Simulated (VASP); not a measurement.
# Zn3Ni (I4/mmm) in VASP: electric field gradients with PBEsol

Aim: the electric field gradients of Zn3Ni with PBEsol.

All numbers are computed with VASP 6.6.1; they aren't measurements. Logs are shortened: lines on timing, memory, paths and dates and some standing lists are left out, and cuts for length are marked.

## 1. The cell of the first run

The structure is tetragonal, space group I4/mmm (No. 139). The conventional cell has a = 3.613 Å, b = 3.613 Å, c = 7.752 Å, α = 90.00°, β = 90.00°, γ = 90.00°. Within 3.4 Å of Zn (site symmetry -4m2) lie 8 Zn at 2.55 to 2.65 Å and 4 Ni at 2.65 Å. Zn (site symmetry 4/mmm) has 4 Ni at 2.55 Å and 8 Zn at 2.65 Å within 3.4 Å. Ni (site symmetry 4/mmm) has 12 Zn at 2.55 to 2.65 Å within 3.4 Å.

## 2. Electric field gradients, PBEsol

Input file INCAR:

```
PREC = Accurate
ENCUT = 520
EDIFF = 1E-8
ISMEAR = -1
SIGMA = 0.05
LREAL = False
LASPH = True
NELM = 60
ALGO = Normal
ISIF = 2
LWAVE = False
LCHARG = False
GGA = PS
LEFG = True
NBANDS = 31
```

Input file KPOINTS:

```
regular mesh
0
Gamma
  16 16 16
```

Input file POSCAR:

```
Zn3Ni
1.0
   -1.8065598400      1.8065598400      3.8759997900
    1.8065598400     -1.8065598400      3.8759997900
    1.8065598400      1.8065598400     -3.8759997900
Zn Ni
3 1
Direct
    0.7500000000      0.2500000000      0.5000000000
    0.2500000000      0.7500000000      0.5000000000
    0.5000000000      0.5000000000      0.0000000000
    0.0000000000      0.0000000000      0.0000000000
```

Potentials or basis: VASP PAW PBE potentials, release 64 (Zn, Ni).

The run is started by

```
$ cat potpaw_PBE.64/Zn/POTCAR potpaw_PBE.64/Ni/POTCAR > POTCAR
$ mpirun -np 1 vasp_std > vasp.out
```

OUTCAR:

```text
PREC = Accurate
   ENCUT = 520
   EDIFF = 1E-8
   ISMEAR = -1
   LREAL = False
   LASPH = True
   NELM = 60
   ISIF = 2
   GGA = PS

 ion  position               nearest neighbor table
   1  0.750  0.250  0.500-   2 2.55   2 2.55   2 2.55   2 2.55   4 2.65   3 2.65   4 2.65   4 2.65
                             3 2.65   3 2.65   4 2.65   3 2.65
   2  0.250  0.750  0.500-   1 2.55   1 2.55   1 2.55   1 2.55   4 2.65   3 2.65   4 2.65   3 2.65
                             4 2.65   4 2.65   3 2.65   3 2.65
   3  0.500  0.500  0.000-   4 2.55   4 2.55   4 2.55   4 2.55   2 2.65   1 2.65   2 2.65   1 2.65
                             2 2.65   2 2.65   1 2.65   1 2.65
   4  0.000  0.000  0.000-   3 2.55   3 2.55   3 2.55   3 2.55   2 2.65   1 2.65   2 2.65   2 2.65
                             1 2.65   1 2.65   2 2.65   1 2.65

  LATTYP: Found a body centered tetragonal cell.
 ALAT       =     3.6131196800
 C/A-ratio  =     2.1455142001

  Lattice vectors:

 A1 = (  -1.8065598400,   1.8065598400,   3.8759997900)
 A2 = (   1.8065598400,  -1.8065598400,   3.8759997900)
 A3 = (   1.8065598400,   1.8065598400,  -3.8759997900)

Analysis of symmetry for initial positions (statically):
=====================================================================
 Subroutine PRICEL returns:
 Original cell was already a primitive cell.

 Routine SETGRP: Setting up the symmetry group for a
 body centered tetragonal supercell.

 Subroutine GETGRP returns: Found 16 space group operations
 (whereof 16 operations were pure point group operations)
 out of a pool of 16 trial point group operations.

The static configuration has the point symmetry D_4h.

Analysis of symmetry for dynamics (positions and initial velocities):
=====================================================================
 Subroutine PRICEL returns:
 Original cell was already a primitive cell.

 Routine SETGRP: Setting up the symmetry group for a
 body centered tetragonal supercell.

 Subroutine GETGRP returns: Found 16 space group operations
 (whereof 16 operations were pure point group operations)
 out of a pool of 16 trial point group operations.

The dynamic configuration has the point symmetry D_4h.

 Subroutine INISYM returns: Found 16 space group operations
 (whereof 16 operations are pure point group operations),
 and found     1 'primitive' translations

----------------------------------------------------------------------------------------

                                     Primitive cell

  volume of cell :      50.5998

  direct lattice vectors                    reciprocal lattice vectors
    -1.806559840  1.806559840  3.875999790     0.000000000  0.276769133  0.128998975
     1.806559840 -1.806559840  3.875999790     0.276769133  0.000000000  0.128998975
     1.806559840  1.806559840 -3.875999790     0.276769133  0.276769133  0.000000000

  length of vectors
     4.642272211  4.642272211  4.642272211     0.305355348  0.305355348  0.391410661

  position of ions in fractional coordinates (direct lattice)
     0.750000000  0.250000000  0.500000000
     0.250000000  0.750000000  0.500000000
     0.500000000  0.500000000  0.000000000
     0.000000000  0.000000000  0.000000000

  ion indices of the primitive-cell ions
   primitive index   ion index
                 1           1
                 2           2
                 3           3
                 4           4

----------------------------------------------------------------------------------------

 KPOINTS: regular mesh

Automatic generation of k-mesh.
 Grid dimensions read from file:
 generate k-points for:   16   16   16

 Generating k-lattice:

  Cartesian coordinates                     Fractional coordinates (reciprocal lattice)
     0.000000000  0.017298071  0.008062436     0.062500000  0.000000000 -0.000000000
     0.017298071  0.000000000  0.008062436     0.000000000  0.062500000 -0.000000000
     0.017298071  0.017298071  0.000000000     0.000000000  0.000000000  0.062500000

  Length of vectors
     0.019084709  0.019084709  0.024463166

  Shift w.r.t. Gamma in fractional coordinates (k-lattice)
     0.000000000  0.000000000  0.000000000

 Subroutine IBZKPT returns following result:
 ===========================================

 Found    349 irreducible k-points:

 Following reciprocal coordinates:
            Coordinates               Weight
  0.000000  0.000000  0.000000      1.000000
  0.062500  0.000000  0.000000      8.000000
  0.125000  0.000000  0.000000      8.000000
  0.187500  0.000000 -0.000000      8.000000
  0.250000  0.000000  0.000000      8.000000
  0.312500  0.000000 -0.000000      8.000000
[... 16 lines left out ...]
 -0.125000  0.062500  0.000000     16.000000
 -0.062500  0.062500  0.000000      4.000000
 [... further k-points ...]
   k-points           NKPTS =    349   k-points in BZ     NKDIM =    349   number of bands    NBANDS=     31
   number of dos      NEDOS =    301   number of ions     NIONS =      4
   total plane-waves  NPLWV =  46656
   dimension x,y,z NGX =    36 NGY =   36 NGZ =   36
   dimension x,y,z NGXF=    72 NGYF=   72 NGZF=   72
   ions per type =               3   1
   NGX,Y,Z   is equivalent  to a cutoff of  12.89, 12.89, 12.89 a.u.
   NGXF,Y,Z  is equivalent  to a cutoff of  25.78, 25.78, 25.78 a.u.
 SYSTEM =  unknown system
   PREC   = accura    normal or accurate (medium, high low for compatibility)
   ISTART =      0    job   : 0-new  1-cont  2-samecut
   ICHARG =      2    charge: 1-file 2-atom 10-const
   ISPIN  =      1    spin polarized calculation?
   LNONCOLLINEAR =      F non collinear calculations
   LSORBIT =      F    spin-orbit coupling
   LASPH  =      T    aspherical Exc in radial PAW
   ENCUT  =  520.0 eV  38.22 Ry    6.18 a.u.   8.63  8.63  8.63*2*pi/ulx,y,z
   NELM   =     60;   NELMIN=  2; NELMDL= -5     # of ELM steps
   EDIFF  = 0.1E-07   stopping-criterion for ELM
   LREAL  =      F    real-space projection
   EDIFFG = 0.1E-06   stopping-criterion for IOM
   NSW    =      0    number of steps for IOM
   IBRION =     -1    ionic relax: 0-MD 1-quasi-New 2-CG
   NFREE  =      0    steps in history (QN), initial steepest desc. (CG)
   ISIF   =      2    stress and relaxation
   ISYM   =      2    0-nonsym 1-usesym 2-fastsym
   POTIM  = 0.5000    time-step for ionic-motion
   TEBEG  =    0.0;   TEEND  =   0.0 temperature during run
   PSTRESS=    0.0 pullay stress
   NELECT =      46.0000    total number of electrons
   NUPDOWN=      -1.0000    fix difference up-down
   EMIN   =  10.00;   EMAX   =-10.00  energy-range for DOS
   EFERMI =   0.00;   METHOD = LEGACY
   ISMEAR =    -1;   SIGMA  =   0.05  broadening in eV -4-tet -1-fermi 0-gaus
   EFERMI_NEDOS =   21; number of points for ismear=-14 and -15
   IALGO  =     38    algorithm
   IMIX   =      4    mixing-type and parameters
     AMIX     =   0.40;   BMIX     =  1.00
     AMIX_MAG =   1.60;   BMIX_MAG =  1.00
  volume/ion in A,a.u.               =      12.65        85.37
  Fermi-wavevector in a.u.,A,eV,Ry     =   1.585908  2.996931 34.220065  2.515104
  Thomas-Fermi vector in A             =   2.685300
   LORBIT       =      0    0 simple, 1 ext, 2 COOP (PROOUT), +10 PAW based schemes
   GGA     = PS    functional components
   LHFCALC =     F    Hartree Fock is set to
   AEXX    =    0.0000 exact exchange contribution
   IVDW    =     0    specifies the selected vdW correction
   LEPSILON=     F    determine dielectric tensor
   LRPA    =     F    only Hartree local field effects (RPA)
 non-spin polarized calculation
  energy-cutoff  :      520.00
  volume of cell :       50.60
 maximum number of plane-waves:      1378
   NGX = 17   NGY = 17   NGZ = 17

 number of electron      45.9999984 magnetization

 Free energy of the ion-electron system (eV)
  ---------------------------------------------------
  ext. energy  EPLUGINS =         0.00000000
  ---------------------------------------------------
  free energy    TOTEN  =       -11.62348695 eV

  energy without entropy =      -11.61360828  energy(sigma->0) =      -11.61854761

 E-fermi :   4.7435     XC(G=0): -12.6679

 val. band max:        4.7410959105   @ k =  -0.3125  -0.4375   0.0625
 cond. band min:       4.7445291643   @ k =   0.3750   0.1875   0.1250
 fundamental gap:      0.0034332538
 Fermi energy:         4.7434640163

 k-point     1 :       0.0000    0.0000    0.0000
  band No.  band energies     occupation
      1      -6.0199      2.00000
      2      -3.5468      2.00000
      3      -3.5329      2.00000
      4      -3.4775      2.00000
      5      -2.9775      2.00000
      6      -2.9775      2.00000
[... 23 lines left out ...]
     30      11.5779      0.00000
     31      12.0343      0.00000

 k-point     2 :       0.0625    0.0000    0.0000
  band No.  band energies     occupation
      1      -5.9630      2.00000
      2      -3.5350      2.00000
      3      -3.5213      2.00000
      4      -3.4632      2.00000
      5      -2.9982      2.00000
      6      -2.9914      2.00000
[... 23 lines left out ...]
     30      11.7998      0.00000
     31      12.5432      0.00000

 k-point     3 :       0.1250    0.0000    0.0000
  band No.  band energies     occupation
      1      -5.7935      2.00000
      2      -3.5014      2.00000
      3      -3.4870      2.00000
      4      -3.4207      2.00000
      5      -3.0400      2.00000
      6      -3.0214      2.00000
[... 23 lines left out ...]
     30      12.4602      0.00000
     31      13.9360      0.00000

 k-point     4 :       0.1875    0.0000   -0.0000
  band No.  band energies     occupation
      1      -5.5153      2.00000
      2      -3.4512      2.00000
      3      -3.4305      2.00000
      4      -3.3527      2.00000
      5      -3.0787      2.00000
      6      -3.0531      2.00000
[... 635 lines left out ...]
     30      13.3460      0.00000
     31      14.0372      0.00000

 k-point    23 :      -0.1250    0.0625    0.0000
  band No.  band energies     occupation
      1      -5.7769      2.00000
      2      -3.5003      2.00000
      3      -3.4631      2.00000
      4      -3.4093      2.00000
      5      -3.0372      2.00000
      6      -2.9601      2.00000
[... 23 lines left out ...]
     30      12.6307      0.00000
     31      13.8342      0.00000

 k-point    24 :      -0.0625    0.0625    0.0000
  band No.  band energies     occupation
      1      -5.9262      2.00000
      2      -3.5265      2.00000
      3      -3.5053      2.00000
      4      -3.4503      2.00000
      5      -3.0019      2.00000
      6      -2.9569      2.00000
[... 23 lines left out ...]
     30      12.2541      0.00000
     31      12.6600      0.00000

 [... further k-points ...]

------------------------ aborting loop because EDIFF is reached ----------------------------------------

  FORCE on cell =-STRESS in cart. coord.  units (eV):
  Direction    XX          YY          ZZ          XY          YZ          ZX
  --------------------------------------------------------------------------------------
  -------------------------------------------------------------------------------------
  Total       -0.4580305     -0.4580305     -0.5713256      0.0000000      0.0000000      0.0000000
  in kB      -14.5029554    -14.5029554    -18.0903030      0.0000000      0.0000000      0.0000000
  external PRESSURE =     -15.6987379 kB  Pullay stress =       0.0000000 kB

 VOLUME and BASIS-vectors are now :
 -----------------------------------------------------------------------------
  energy-cutoff  :      520.00
  volume of cell :       50.60
      direct lattice vectors                 reciprocal lattice vectors
    -1.806559840  1.806559840  3.875999790     0.000000000  0.276769133  0.128998975
     1.806559840 -1.806559840  3.875999790     0.276769133  0.000000000  0.128998975
     1.806559840  1.806559840 -3.875999790     0.276769133  0.276769133  0.000000000

 POSITION                                       TOTAL-FORCE (eV/Angst)
 -----------------------------------------------------------------------------------
      0.00000      1.80656      1.93800         0.000000     -0.000000      0.000000
      1.80656      0.00000      1.93800        -0.000000      0.000000     -0.000000
      0.00000      0.00000      3.87600         0.000000      0.000000     -0.000000
      0.00000      0.00000      0.00000         0.000000      0.000000     -0.000000
 -----------------------------------------------------------------------------------
    total drift:                               -0.000000      0.000000      0.000000

  FREE ENERGIE OF THE ION-ELECTRON SYSTEM (eV)
  ---------------------------------------------------
  free  energy   TOTEN  =       -11.6234869472 eV

  energy  without entropy=      -11.6136082809  energy(sigma->0) =      -11.61854761

 Electric field gradients (V/A^2)
---------------------------------------------------------------------
 ion       V_xx      V_yy      V_zz      V_xy      V_xz      V_yz
---------------------------------------------------------------------
   1       9.150     9.150   -18.300    -0.002    -0.003    -0.003
   2       9.150     9.150   -18.300    -0.002    -0.003    -0.003
   3     -14.070   -14.070    28.140    -0.002    -0.003    -0.003
   4       5.413     5.413   -10.827     0.004     0.002     0.002
---------------------------------------------------------------------

 Electric field gradients after diagonalization (V/A^2)
 (convention: |V_zz| > |V_xx| > |V_yy|)
----------------------------------------------------------------------
 ion       V_xx      V_yy      V_zz     asymmetry (V_yy - V_xx)/ V_zz
----------------------------------------------------------------------
   1       9.152     9.148   -18.300       0.000
   2       9.152     9.148   -18.300       0.000
   3     -14.072   -14.069    28.140       0.000
   4       5.417     5.409   -10.827       0.001
----------------------------------------------------------------------

           NMR quadrupolar parameters

 Cq : quadrupolar parameter    Cq=e*Q*V_zz/h
 eta: asymmetry parameters     (V_yy - V_xx)/ V_zz
 Q  : nuclear electric quadrupole moment in mb (millibarn)
----------------------------------------------------------------------
 ion       Cq(MHz)       eta       Q (mb)
----------------------------------------------------------------------
   1      -0.044       0.000       1.000
   2      -0.044       0.000       1.000
   3       0.068       0.000       1.000
   4      -0.026       0.001       1.000
----------------------------------------------------------------------
```

Wall time 26 min (1 thread of Intel Xeon 8259CL, shared host); peak memory 0.57 GiB.

What came out:

```yaml
Free_energy: -11.6235 eV
Pressure: -1.6 GPa
Band_gap_on_the_k_mesh: zero (bands 23 and 24 overlap by 4.05 eV)
Largest_electric_field_gradient_by_atom: Zn -18.3, +28.1 (each value once); Ni -10.8 V/Å²
```

Levels at points of the mesh, in eV from the Fermi level:
```tsv
k point	band 20	band 21	band 22	band 23	band 24	band 25	band 26	band 27
(0.00, 0.00, 0.00)	-1.86	-1.24	-1.18	3.23	3.82	3.82	4.13	4.13
(0.50, 0.00, 0.00)	-1.60	-1.50	-1.16	-0.90	0.76	5.25	5.29	6.57
(0.50, 0.50, 0.00)	-2.28	-1.87	-1.84	-1.18	-0.61	1.19	1.63	6.50
(0.50, 0.50, 0.50)	-1.38	-1.38	-1.26	0.14	0.14	4.79	5.06	9.89
```

Electric field gradients, principal values (V/Å²):
```tsv
atom	least	middle	greatest (by size)
1 Zn	9.148	9.152	-18.300
2 Zn	9.148	9.152	-18.300
3 Zn	-14.069	-14.072	28.140
4 Ni	5.409	5.417	-10.827
```

Caveat: without QUAD_EFG the Cq values of the log hold for a quadrupole moment of 1 mb, not for the nuclei; the PAW data sets were made with another functional, which shifts forces and pressure a little.
